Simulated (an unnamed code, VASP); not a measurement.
# Cross-check of CrBr2 between VASP and the unnamed code

Aim: how closely do two programs agree when they are given the same cell, functional and k mesh?

Method: plane waves, with VASP 6.6.1 beside it; single point at PBEsol, single point at LDA and single point at RPBE, in the unnamed code.

## 1. Set-up

The cell holds 3 atoms: 2 Br and 1 Cr. Its edges and angles: a = 4.168 Å, b = 4.168 Å, c = 18.016 Å, α = 90.0°, β = 90.0°, γ = 52.1°. It derives from CrBr2. Kind sheets cut from a layered crystal; sheets 1. Vacuum lies along c.

## 2. VASP: single point, PBEsol

With cell and atoms fixed, the geometry can't cause a difference; cores, projectors, grids and the points listed under the comparison can.

Lines of VASP's logs that name or quote its potential files are left out.

Contents of INCAR:

```
SYSTEM = CrBr2
PREC = Normal
ENCUT = 350
EDIFF = 1E-06
NELM = 120
ISMEAR = 0
SIGMA = 0.05
LREAL = .FALSE.
ALGO = Normal
GGA = PS
NBANDS = 17
ISPIN = 2
MAGMOM = 0 0 3
LMAXMIX = 4
LORBIT = 11
LWAVE = .FALSE.
LCHARG = .FALSE.
KPAR = 4
IDIPOL = 3
LDIPOL = .TRUE.
DIPOL = 0.5 0.5 0.5
LVHAR = .TRUE.
LVACPOTAV = .TRUE.
NEDOS = 1500
```

Contents of POSCAR:

```
CrBr2
1.0
    4.1683699850      0.0000000000      0.0000000000
    2.5597016450      3.2898686630      0.0000000000
    0.0000000000      0.0000000000     18.0160793074
Br Cr
2 1
Direct
    0.5260881120      0.5260881120      0.5837052070
    0.2798100870      0.2798100870      0.4162947930
    0.9029490990      0.9029490990      0.5000000000
```

Contents of KPOINTS:

```
Automatic mesh
0
Gamma
8 8 1
0 0 0
```

Potentials, in the order of the species: Br and Cr (PBE family, release 64).

The run is started by

```bash
> mpirun -np 4 vasp_std
```

Numbers of over 12 decimals in the logs are rounded to 6 here.

The program printed:

```text
[banner, memory and clock lines left out]
running    4 mpi-ranks, on    1 nodes
 distrk:  each k-point on    1 cores,    4 groups
 distr:  one band on    1 cores,    1 groups

 POSCAR found type information on POSCAR BrCr
 POSCAR found :  2 types and       3 ions
|                                                                             |
|               ----> ADVICE to this user running VASP <----                  |
|                                                                             |
|     You enforced a specific xc type in the INCAR file but a different       |
|     [... a line on the potential file left out ...]
|     I HOPE YOU KNOW WHAT YOU ARE DOING!                                     |
|                                                                             |

 LDA part: xc-table for (Slater+PW92), standard interpolation
 POSCAR, INCAR and KPOINTS ok, starting setup
 FFT: planning ... GRIDC
 FFT: planning ... GRID_SOFT
 FFT: planning ... GRID
 WAVECAR not read
 entering main loop
       N       E                     dE             d eps       ncg     rms          rms(c)
DAV:   1     0.141778092920E+03    0.14178E+03   -0.51179E+03  1428   0.618E+02
DAV:   2     0.816113998678E+01   -0.13362E+03   -0.12610E+03  1711   0.172E+02
DAV:   3    -0.148310065697E+02   -0.22992E+02   -0.22481E+02  2073   0.783E+01
DAV:   4    -0.156471109124E+02   -0.81610E+00   -0.81425E+00  1760   0.193E+01
DAV:   5    -0.156724381846E+02   -0.25327E-01   -0.25316E-01  2085   0.307E+00    0.109E+01
DAV:   6    -0.154665190545E+02    0.20592E+00   -0.10125E+01  2074   0.332E+01    0.906E+00
DAV:   7    -0.152251726847E+02    0.24135E+00   -0.76736E-01  1999   0.167E+01    0.454E+00
DAV:   8    -0.151142783536E+02    0.11089E+00   -0.25021E-01  2032   0.417E+00    0.210E+00
DAV:   9    -0.150234535262E+02    0.90825E-01   -0.57790E-02  2077   0.241E+00    0.790E-01
DAV:  10    -0.151358418175E+02   -0.11239E+00   -0.15400E-02  1927   0.819E-01    0.432E-01
DAV:  11    -0.152682513014E+02   -0.13241E+00   -0.39037E-02  1610   0.827E-01    0.321E-01
DAV:  12    -0.153763365677E+02   -0.10809E+00   -0.37995E-02  1752   0.884E-01    0.160E-01
DAV:  13    -0.154346824816E+02   -0.58346E-01   -0.11146E-02  1731   0.402E-01    0.918E-02
DAV:  14    -0.154610150439E+02   -0.26333E-01   -0.43069E-03  1878   0.234E-01    0.365E-02
[...]
DAV:  18    -0.154620436734E+02   -0.18206E-03   -0.13656E-05  1869   0.156E-02    0.283E-03
DAV:  19    -0.154621213698E+02   -0.77696E-04   -0.53799E-06  1824   0.100E-02    0.196E-03
DAV:  20    -0.154621847751E+02   -0.63405E-04   -0.69825E-06  1710   0.982E-03    0.108E-03
DAV:  21    -0.154622091184E+02   -0.24343E-04   -0.18324E-06  1724   0.517E-03    0.644E-04
DAV:  22    -0.154622215170E+02   -0.12399E-04   -0.78463E-07  1490   0.344E-03    0.415E-04
DAV:  23    -0.154622264758E+02   -0.49588E-05   -0.36092E-07  1465   0.250E-03    0.228E-04
DAV:  24    -0.154622279556E+02   -0.14799E-05   -0.13673E-07  1377   0.169E-03    0.168E-04
DAV:  25    -0.154622287228E+02   -0.76711E-06   -0.29396E-08  1603   0.984E-04
|                                                                             |
|           W    W    AA    RRRRR   N    N  II  N    N   GGGG   !!!           |
|           W    W   A  A   R    R  NN   N  II  NN   N  G    G  !!!           |
|           W    W  A    A  R    R  N N  N  II  N N  N  G       !!!           |
|           W WW W  AAAAAA  RRRRR   N  N N  II  N  N N  G  GGG   !            |
|           WW  WW  A    A  R   R   N   NN  II  N   NN  G    G                |
|           W    W  A    A  R    R  N    N  II  N    N   GGGG   !!!           |
|                                                                             |
|     Did not find any points to average over, which means that no vacuum     |
|     field-free region was found. Please increase the size of  your cell     |
|     in the dimension of the dipole correction to obtain accurate            |
|     workfunction values.                                                    |
|                                                                             |

   1 F= -.15462229E+02 E0= -.15462229E+02  d E =-.114905E-10  mag=     4.0000
```

Hardware: 4 MPI ranks of Intel Xeon 6975P-C (Granite Rapids), shared host.

From OUTCAR (step 2):

```text
ion  position               nearest neighbor table
   1  0.526  0.526  0.584-   3 2.55   3 2.55
   2  0.280  0.280  0.416-   3 2.55   3 2.55
   3  0.903  0.903  0.500-   2 2.55   2 2.55   1 2.55   1 2.55

  LATTYP: Found a base centered orthorhombic cell.
 ALAT       =     3.6621099994
 B/A-ratio  =     2.0450882145
 C/A-ratio  =     4.9195898840

 Subroutine GETGRP returns: Found  4 space group operations
 (whereof  2 operations were pure point group operations)

The static configuration has the point symmetry C_1h.
 The point group associated with its full space group is C_2h.

 Found     21 irreducible k-points:

   k-points           NKPTS =     21   k-points in BZ     NKDIM =     21   number of bands    NBANDS=     17

   dimension x,y,z NGX =    20 NGY =   20 NGZ =   84
   dimension x,y,z NGXF=    40 NGYF=   40 NGZF=  168

   ENCUT  =  350.0 eV  25.72 Ry    5.07 a.u.   6.36  6.36 27.48*2*pi/ulx,y,z

   NELECT =      20.0000    total number of electrons

 k-points in reciprocal lattice and weights: Automatic mesh
   0.00000000  0.00000000  0.00000000       0.016
   0.12500000  0.00000000  0.00000000       0.062
   0.25000000  0.00000000  0.00000000       0.062
   0.37500000  0.00000000  0.00000000       0.062
   0.50000000  0.00000000  0.00000000       0.031
   0.12500000  0.12500000  0.00000000       0.031
   0.25000000  0.12500000  0.00000000       0.062
   0.37500000  0.12500000  0.00000000       0.062
   0.50000000  0.12500000  0.00000000       0.062
[...]
-0.37500000  0.37500000  0.00000000       0.031
   0.50000000  0.50000000  0.00000000       0.016

 dipolmoment           0.000000      0.000000      0.000001 electrons x Angstroem

 average (electrostatic) potential at core
       1 -68.8370       2 -68.8371       3 -50.6460

 E-fermi :  -2.4734

 spin component 1
 k-point     1 :       0.0000    0.0000    0.0000
  band No.  band energies     occupation
    ...
      8      -5.0853      1.00000
      9      -4.1559      1.00000
     10      -3.7237      1.00000
     11      -3.6007      1.00000
     12      -2.7485      1.00000
     13      -1.7483      0.00000
     14       0.1953      0.00000
     15       0.9658      0.00000
     16       2.1516      0.00000
     17       2.3031      0.00000

 k-point     2 :       0.1250    0.0000    0.0000
  band No.  band energies     occupation
    ...
      8      -5.3080      1.00000
      9      -3.8767      1.00000
     10      -3.6898      1.00000
     11      -3.4761      1.00000
     12      -2.8546      1.00000
     13      -2.0419      0.00000
     14       0.7110      0.00000
     15       1.4444      0.00000
     16       2.3625      0.00000
     17       2.4943      0.00000

 k-point     3 :       0.2500    0.0000    0.0000
  band No.  band energies     occupation
    ...
      8      -5.4748      1.00000
      9      -3.7301      1.00000
     10      -3.6553      1.00000
     11      -3.3487      1.00000
     12      -2.9481      1.00000
     13      -2.1895      0.00000
     14       1.5745      0.00000
     15       1.8873      0.00000
     16       2.8322      0.00000
     17       2.9391      0.00000

 k-point     4 :       0.3750    0.0000    0.0000
  band No.  band energies     occupation
    ...
      8      -5.6284      1.00000
      9      -3.7882      1.00000
     10      -3.6725      1.00000
     11      -3.4521      1.00000
     12      -2.7871      1.00000
     13      -1.9526      0.00000
     14       1.4271      0.00000
     15       1.6362      0.00000
     16       3.5216      0.00000
     17       3.7439      0.00000

 k-point     5 :       0.5000    0.0000    0.0000
  band No.  band energies     occupation
    ...
      8      -5.6074      1.00000
      9      -3.8587      1.00000
     10      -3.7200      1.00000
     11      -3.4900      1.00000
     12      -2.7047      1.00000
     13      -1.7897      0.00000
     14       1.2101      0.00000
     15       1.4207      0.00000
     16       3.8172      0.00000
     17       4.2854      0.00000

 k-point     6 :       0.1250    0.1250    0.0000
  band No.  band energies     occupation
    ...
      8      -5.1673      1.00000
      9      -4.1599      1.00000
     10      -3.6779      1.00000
     11      -3.3725      1.00000
     12      -2.9300      1.00000
     13      -1.7610      0.00000
     14       0.5187      0.00000
     15       1.5690      0.00000
     16       2.2165      0.00000
     17       2.4573      0.00000

  Total       -1.1951959     -1.6471551     -1.1842390      0.2904413     -0.1584444     -0.3240327
  in kB       -7.7507649    -10.6816899     -7.6797105      1.8834926     -1.0275010     -2.1013302
  external PRESSURE =      -8.7040551 kB  Pullay stress =       0.0000000 kB

  energy-cutoff  :      350.00
  volume of cell :      247.06
      direct lattice vectors                 reciprocal lattice vectors
     4.168369985  0.000000000  0.000000000     0.239901929 -0.186657106  0.000000000
     2.559701645  3.289868663  0.000000000     0.000000000  0.303963502  0.000000000
     0.000000000  0.000000000 18.016079307     0.000000000  0.000000000  0.055505972

 POSITION                                       TOTAL-FORCE (eV/Angst)
 -----------------------------------------------------------------------------------
      3.53956      1.73076     10.51608        -0.107573     -0.052601     -0.376088
      1.88258      0.92054      7.50000         0.107573      0.052601      0.376088
      6.07511      2.97058      9.00804         0.000000      0.000000      0.000000
 -----------------------------------------------------------------------------------
    total drift:                                0.000107      0.000052      0.000076

  FREE ENERGIE OF THE ION-ELECTRON SYSTEM (eV)
  ---------------------------------------------------
  free  energy   TOTEN  =       -15.4622287228 eV

  energy  without entropy=      -15.4622287227  energy(sigma->0) =      -15.46222872

 vacuum level on the upper side and lower side of the slab         2.395         2.394

 total charge
# of ion       s       p       d       tot
------------------------------------------
    1        1.603   3.222   0.020   4.845
    2        1.603   3.222   0.020   4.845
    3        0.283   0.310   4.241   4.833
--------------------------------------------------
tot          3.489   6.754   4.281  14.524

 magnetization (x)
# of ion       s       p       d       tot
------------------------------------------
    1        0.000  -0.039   0.009  -0.029
    2        0.000  -0.039   0.009  -0.029
    3        0.058   0.034   3.662   3.754
--------------------------------------------------
tot          0.059  -0.045   3.681   3.695

[... 6 further parts left out ...]
```

The data set Cr keeps the semicore shell frozen, which is cheaper and a little less accurate.

(Part 1 of 3 ends here.)

[Lines on the potential files, build, host, timing and source positions are cut from VASP's logs without a mark.]

[Logs are printed without paths, hosts, clocks, repeated set-up lines and the standing remarks that a program may print on its own settings, such as how far it seeks lower states.]

[Hosts, paths, dates, database ids (printed as entryN), source tags and the programs' standing remarks are cut or masked in the printed files.]
